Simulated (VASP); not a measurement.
BaHg:

```
Ba Hg
1.0
     4.17876    0.00000    0.00000
     0.00000    4.17876    0.00000
     0.00000    0.00000    4.17876
Ba Hg
1 1
Direct
  0.00000 0.00000 0.00000
  0.50000 0.50000 0.50000
```

The cell comes from a database or a generator and needn't be the stable form of this composition.

* Program: VASP 6.6.1
* Task: relaxation of cell and atoms
* Functional: PBE
* Potentials or basis: VASP PAW PBE potentials, release 64 (Ba_sv, Hg)
* Cutoff: 600 eV
* k mesh: 10 × 10 × 10
* Occupations: gaussian, width 0.1 eV
* Spin: no spin polarisation

At the start: pressure 0.7 GPa; volume 36.48 Å³/atom.

**Question.** Where does the relaxation end?

**Answer.** Over 3 steps the energy falls by 2.5 meV/atom and the volume is 37.61 Å³/atom (+3.1 %); space group Pm-3m (No. 221, to 0.05 Å).

The path:
| step | energy change (eV) | largest force (eV/Å) | pressure (GPa) | volume (Å³) |
| --- | --- | --- | --- | --- |
| 1 | 0.0000 | 0.0000 | 0.74 | 72.97 |
| 2 | -0.0048 | 0.0000 | 0.14 | 74.77 |
| 3 | -0.0050 | 0.0000 | -0.01 | 75.22 |

Final structure:
```
CELL_PARAMETERS angstrom
4.22131 0.00000 0.00000
0.00000 4.22131 0.00000
0.00000 0.00000 4.22131
ATOMIC_POSITIONS crystal
Ba 0.00000 0.00000 0.00000
Hg 0.50000 0.50000 0.50000
```

The PBE cell relaxation behind this (2 atoms in its input) took 1.9 min on one MPI rank of Intel Xeon Platinum 8559C (Emerald Rapids). Launch command: `mpirun -np 1 vasp_std > vasp.out`. The host was shared, so the time is rough.
